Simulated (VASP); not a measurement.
# Zr3Cu (R-3m) in VASP: single point with r2SCAN+D3(BJ)

Aim: the single point of Zr3Cu with r2SCAN+D3(BJ).

Everything below comes from runs of VASP 6.6.1. Logs are shortened: lines on timing, memory, paths and dates and some standing lists are left out, and cuts for length are marked.

**1. The cell of the first run**

Symmetry: R-3m, No. 166, trigonal system. Conventional cell: a = 6.067 Å, b = 6.067 Å, c = 7.542 Å, α = 90.00°, β = 90.00°, γ = 120.00°. Within 4.0 Å of Zr (site symmetry 2/m) lie 8 Zr at 3.03 to 3.06 Å and 4 Cu at 3.03 to 3.06 Å. Cu (site symmetry -3m) has 12 Zr at 3.03 to 3.06 Å within 4.0 Å.

**2. Single point, r2SCAN+D3(BJ)**

File POSCAR:

```
Zr3Cu
1.0
    4.3115170000      0.0215575850      0.0215575850
    0.0215575850      4.3115170000      0.0215575850
    0.0215575850      0.0215575850      4.3115170000
Zr Cu
3 1
Direct
    0.5000000000      0.5000000000      0.0000000000
    0.5000000000      0.0000000000      0.5000000000
    0.0000000000      0.5000000000      0.5000000000
    0.0000000000      0.0000000000      0.0000000000
```

File INCAR.step1:

```
PREC = Accurate ; ENCUT = 520
ISMEAR = -1 ; SIGMA = 0.1
LREAL = F ; LASPH = T
NELM = 60 ; NBANDS = 32
GGA = PE ; ALGO = Normal
EDIFF = 1E-4 ; LWAVE = T
LCHARG = F
```

File INCAR.step2:

```
PREC = Accurate ; ENCUT = 520
EDIFF = 1E-7 ; ISMEAR = -1
SIGMA = 0.1 ; LREAL = F
LASPH = T ; NELM = 60
ALGO = Normal ; ISIF = 2
LWAVE = F ; LCHARG = F
METAGGA = R2SCAN ; LMIXTAU = T
IVDW = 12 ; VDW_S6 = 1.0
VDW_S8 = 0.78981345 ; VDW_A1 = 0.49484001
VDW_A2 = 5.73083694 ; NBANDS = 32
ISTART = 1
```

File KPOINTS:

```
regular mesh
0
Gamma
  8 8 8
```

Potentials or basis: VASP PAW PBE potentials, release 64 (Zr_sv, Cu).

Run with:

```console
> cat potpaw_PBE.64/Zr_sv/POTCAR potpaw_PBE.64/Cu/POTCAR > POTCAR
> cp INCAR.step1 INCAR
> mpirun -np 1 vasp_std > vasp.out
> cp INCAR.step2 INCAR
> mpirun -np 1 vasp_std > vasp.out
```

OUTCAR:

```text
PREC = Accurate
   ENCUT = 520
   EDIFF = 1E-7
   ISMEAR = -1
   LREAL = F
   LASPH = T
   NELM = 60
   ISIF = 2
   METAGGA = R2SCAN
   IVDW = 12
   ISTART = 1
 IVDW          = 12

 ion  position               nearest neighbor table
   1  0.500  0.500  0.000-   2 3.03   3 3.03   2 3.03   4 3.03   3 3.03   4 3.03   2 3.06   2 3.06
                             3 3.06   4 3.06   3 3.06   4 3.06
   2  0.500  0.000  0.500-   1 3.03   4 3.03   1 3.03   3 3.03   3 3.03   4 3.03   1 3.06   1 3.06
                             3 3.06   4 3.06   4 3.06   3 3.06
   3  0.000  0.500  0.500-   1 3.03   4 3.03   2 3.03   4 3.03   1 3.03   2 3.03   1 3.06   4 3.06
                             2 3.06   4 3.06   1 3.06   2 3.06
   4  0.000  0.000  0.000-   2 3.03   3 3.03   1 3.03   3 3.03   1 3.03   2 3.03   1 3.06   3 3.06
                             2 3.06   3 3.06   2 3.06   1 3.06

  LATTYP: Found a trigonal (rhomboedric) cell.
 ALAT       =     4.3116247866
 COS(alpha) =     0.0100244988

  Lattice vectors:

 A1 = (   4.3115170000,   0.0215575850,   0.0215575850)
 A2 = (   0.0215575850,   4.3115170000,   0.0215575850)
 A3 = (   0.0215575850,   0.0215575850,   4.3115170000)

Analysis of symmetry for initial positions (statically):
=====================================================================
 Subroutine PRICEL returns:
 Original cell was already a primitive cell.

 Routine SETGRP: Setting up the symmetry group for a
 trigonal (rhombohedral) supercell.

 Subroutine GETGRP returns: Found 12 space group operations
 (whereof 12 operations were pure point group operations)
 out of a pool of 12 trial point group operations.

The static configuration has the point symmetry D_3d.

Analysis of symmetry for dynamics (positions and initial velocities):
=====================================================================
 Subroutine PRICEL returns:
 Original cell was already a primitive cell.

 Routine SETGRP: Setting up the symmetry group for a
 trigonal (rhombohedral) supercell.

 Subroutine GETGRP returns: Found 12 space group operations
 (whereof 12 operations were pure point group operations)
 out of a pool of 12 trial point group operations.

The dynamic configuration has the point symmetry D_3d.

 Subroutine INISYM returns: Found 12 space group operations
 (whereof 12 operations are pure point group operations),
 and found     1 'primitive' translations

----------------------------------------------------------------------------------------

                                     Primitive cell

  volume of cell :      80.1416

  direct lattice vectors                    reciprocal lattice vectors
     4.311517000  0.021557585  0.021557585     0.231948466 -0.001153972 -0.001153972
     0.021557585  4.311517000  0.021557585    -0.001153972  0.231948466 -0.001153972
     0.021557585  0.021557585  4.311517000    -0.001153972 -0.001153972  0.231948466

  length of vectors
     4.311624787  4.311624787  4.311624787     0.231954207  0.231954207  0.231954207

  position of ions in fractional coordinates (direct lattice)
     0.500000000  0.500000000  1.000000000
     0.500000000  1.000000000  0.500000000
     1.000000000  0.500000000  0.500000000
     0.000000000  0.000000000  0.000000000

  ion indices of the primitive-cell ions
   primitive index   ion index
                 1           1
                 2           2
                 3           3
                 4           4

----------------------------------------------------------------------------------------

 KPOINTS: regular mesh

Automatic generation of k-mesh.
 Grid dimensions read from file:
 generate k-points for:    8    8    8

 Generating k-lattice:

  Cartesian coordinates                     Fractional coordinates (reciprocal lattice)
     0.028993558 -0.000144247 -0.000144247     0.125000000 -0.000000000 -0.000000000
    -0.000144247  0.028993558 -0.000144247    -0.000000000  0.125000000 -0.000000000
    -0.000144247 -0.000144247  0.028993558    -0.000000000 -0.000000000  0.125000000

  Length of vectors
     0.028994276  0.028994276  0.028994276

  Shift w.r.t. Gamma in fractional coordinates (k-lattice)
     0.000000000  0.000000000  0.000000000

 Subroutine IBZKPT returns following result:
 ===========================================

 Found     65 irreducible k-points:

 Following reciprocal coordinates:
            Coordinates               Weight
  0.000000  0.000000  0.000000      1.000000
  0.125000  0.000000  0.000000      6.000000
  0.250000  0.000000  0.000000      6.000000
  0.375000  0.000000  0.000000      6.000000
  0.500000  0.000000  0.000000      3.000000
  0.125000  0.125000  0.000000      6.000000
[... 16 lines left out ...]
  0.250000  0.125000  0.125000      6.000000
  0.375000  0.125000  0.125000      6.000000
 [... further k-points ...]
   k-points           NKPTS =     65   k-points in BZ     NKDIM =     65   number of bands    NBANDS=     32
   number of dos      NEDOS =    301   number of ions     NIONS =      4
   total plane-waves  NPLWV =  32768
   dimension x,y,z NGX =    32 NGY =   32 NGZ =   32
   dimension x,y,z NGXF=    64 NGYF=   64 NGZF=   64
   ions per type =               3   1
   NGX,Y,Z   is equivalent  to a cutoff of  12.34, 12.34, 12.34 a.u.
   NGXF,Y,Z  is equivalent  to a cutoff of  24.68, 24.68, 24.68 a.u.
 SYSTEM =  unknown system
   PREC   = accura    normal or accurate (medium, high low for compatibility)
   ISTART =      1    job   : 0-new  1-cont  2-samecut
   ICHARG =      0    charge: 1-file 2-atom 10-const
   ISPIN  =      1    spin polarized calculation?
   LNONCOLLINEAR =      F non collinear calculations
   LSORBIT =      F    spin-orbit coupling
   LASPH  =      T    aspherical Exc in radial PAW
   ENCUT  =  520.0 eV  38.22 Ry    6.18 a.u.   8.02  8.02  8.02*2*pi/ulx,y,z
   NELM   =     60;   NELMIN=  2; NELMDL=  0     # of ELM steps
   EDIFF  = 0.1E-06   stopping-criterion for ELM
   LREAL  =      F    real-space projection
   EDIFFG = 0.1E-05   stopping-criterion for IOM
   NSW    =      0    number of steps for IOM
   IBRION =     -1    ionic relax: 0-MD 1-quasi-New 2-CG
   NFREE  =      0    steps in history (QN), initial steepest desc. (CG)
   ISIF   =      2    stress and relaxation
   ISYM   =      2    0-nonsym 1-usesym 2-fastsym
   POTIM  = 0.5000    time-step for ionic-motion
   TEBEG  =    0.0;   TEEND  =   0.0 temperature during run
   PSTRESS=    0.0 pullay stress
   NELECT =      47.0000    total number of electrons
   NUPDOWN=      -1.0000    fix difference up-down
   EMIN   =  10.00;   EMAX   =-10.00  energy-range for DOS
   EFERMI =   0.00;   METHOD = LEGACY
   ISMEAR =    -1;   SIGMA  =   0.10  broadening in eV -4-tet -1-fermi 0-gaus
   EFERMI_NEDOS =   21; number of points for ismear=-14 and -15
   IALGO  =     38    algorithm
   IMIX   =      4    mixing-type and parameters
     AMIX     =   0.40;   BMIX     =  1.00
     AMIX_MAG =   1.60;   BMIX_MAG =  1.00
  volume/ion in A,a.u.               =      20.04       135.21
  Fermi-wavevector in a.u.,A,eV,Ry     =   1.370318  2.589526 25.548648  1.877773
  Thomas-Fermi vector in A             =   2.496115
   LORBIT       =      0    0 simple, 1 ext, 2 COOP (PROOUT), +10 PAW based schemes
   METAGGA = R2SCAN    functional components
   LHFCALC =     F    Hartree Fock is set to
   AEXX    =    0.0000 exact exchange contribution
   IVDW    =    12    specifies the selected vdW correction
   LEPSILON=     F    determine dielectric tensor
   LRPA    =     F    only Hartree local field effects (RPA)
 non-spin polarized calculation
  energy-cutoff  :      520.00
  volume of cell :       80.14
 maximum number of plane-waves:      2200
   NGX = 17   NGY = 17   NGZ = 17

 number of electron      46.9999997 magnetization

 Free energy of the ion-electron system (eV)
  ---------------------------------------------------
  ext. energy  EPLUGINS =         0.00000000
  ---------------------------------------------------
  free energy    TOTEN  =       -78.88018373 eV

  energy without entropy =      -78.71679256  energy(sigma->0) =      -78.79848814

 E-fermi :   8.6806     XC(G=0): -12.3342

 val. band max:        8.6796953450   @ k =  -0.3750   0.3750   0.1250
 cond. band min:       8.6833964641   @ k =   0.5000   0.3750   0.1250
 fundamental gap:      0.0037011192
 Fermi energy:         8.6806413738

 k-point     1 :       0.0000    0.0000    0.0000
  band No.  band energies     occupation
      1     -41.5590      2.00000
      2     -41.2878      2.00000
      3     -41.2878      2.00000
      4     -19.3683      2.00000
      5     -19.3195      2.00000
      6     -19.3195      2.00000
[... 24 lines left out ...]
     31      13.8812      0.00000
     32      13.8812      0.00000

 k-point     2 :       0.1250    0.0000    0.0000
  band No.  band energies     occupation
      1     -41.5499      2.00000
      2     -41.2970      2.00000
      3     -41.2876      2.00000
      4     -19.3420      2.00000
      5     -19.2972      2.00000
      6     -19.2912      2.00000
[... 24 lines left out ...]
     31      13.4949      0.00000
     32      13.8773      0.00000

 k-point     3 :       0.2500    0.0000    0.0000
  band No.  band energies     occupation
      1     -41.5247      2.00000
      2     -41.3225      2.00000
      3     -41.2873      2.00000
      4     -19.2761      2.00000
      5     -19.2366      2.00000
      6     -19.2030      2.00000
[... 24 lines left out ...]
     31      12.7684      0.00000
     32      13.6849      0.00000

 k-point     4 :       0.3750    0.0000    0.0000
  band No.  band energies     occupation
      1     -41.4904      2.00000
      2     -41.3572      2.00000
      3     -41.2870      2.00000
      4     -19.2012      2.00000
      5     -19.1601      2.00000
      6     -19.0571      2.00000
[... 654 lines left out ...]
     31      13.2988      0.00000
     32      13.2988      0.00000

 k-point    23 :       0.2500    0.1250    0.1250
  band No.  band energies     occupation
      1     -41.5112      2.00000
      2     -41.3231      2.00000
      3     -41.2997      2.00000
      4     -19.3766      2.00000
      5     -19.1560      2.00000
      6     -19.1040      2.00000
[... 24 lines left out ...]
     31      13.2824      0.00000
     32      13.2982      0.00000

 k-point    24 :       0.3750    0.1250    0.1250
  band No.  band energies     occupation
      1     -41.4789      2.00000
      2     -41.3555      2.00000
      3     -41.2994      2.00000
      4     -19.3162      2.00000
      5     -19.0772      2.00000
      6     -19.0259      2.00000
[... 24 lines left out ...]
     31      12.7250      0.00000
     32      12.9280      0.00000

 [... further k-points ...]

------------------------ aborting loop because EDIFF is reached ----------------------------------------

 Edisp (eV)   -1.02356

 E8    (eV) :    -0.4133

  FORCE on cell =-STRESS in cart. coord.  units (eV):
  Direction    XX          YY          ZZ          XY          YZ          ZX
  --------------------------------------------------------------------------------------
  -------------------------------------------------------------------------------------
  Total      -1.26672    -1.26672    -1.26672    -0.12865    -0.12865    -0.12865
  in kB     -25.32415   -25.32415   -25.32415    -2.57194    -2.57194    -2.57194
  external pressure =      -25.32 kB  Pullay stress =        0.00 kB

 VOLUME and BASIS-vectors are now :
 -----------------------------------------------------------------------------
  energy-cutoff  :      520.00
  volume of cell :       80.14
      direct lattice vectors                 reciprocal lattice vectors
     4.311517000  0.021557585  0.021557585     0.231948466 -0.001153972 -0.001153972
     0.021557585  4.311517000  0.021557585    -0.001153972  0.231948466 -0.001153972
     0.021557585  0.021557585  4.311517000    -0.001153972 -0.001153972  0.231948466

 POSITION                                       TOTAL-FORCE (eV/Angst)
 -----------------------------------------------------------------------------------
      2.16654      2.16654      0.02156        -0.000000     -0.000000      0.000000
      2.16654      0.02156      2.16654         0.000000      0.000000     -0.000000
      0.02156      2.16654      2.16654         0.000000     -0.000000      0.000000
      0.00000      0.00000      0.00000        -0.000000     -0.000000      0.000000
 -----------------------------------------------------------------------------------
    total drift:                                0.000000     -0.000000     -0.000000

  FREE ENERGIE OF THE ION-ELECTRON SYSTEM (eV)
  ---------------------------------------------------
  free  energy   TOTEN  =       -79.9037468928 eV

  energy  without entropy=      -79.7403557180  energy(sigma->0) =      -79.82205131
```

It took 5.4 min on 1 thread of Intel Xeon Platinum 8488C (Sapphire Rapids), shared host; peak memory 0.28 GiB.

Results:

```
Free energy                : -79.9037 eV
Pressure                   : -2.5 GPa
Band gap on the k mesh     : zero (an odd number of electrons rules out a gap without spin polarisation)
Dispersion energy per atom : -0.256 eV
```

Caveat: the PAW data sets were made with another functional, which shifts forces and pressure a little.
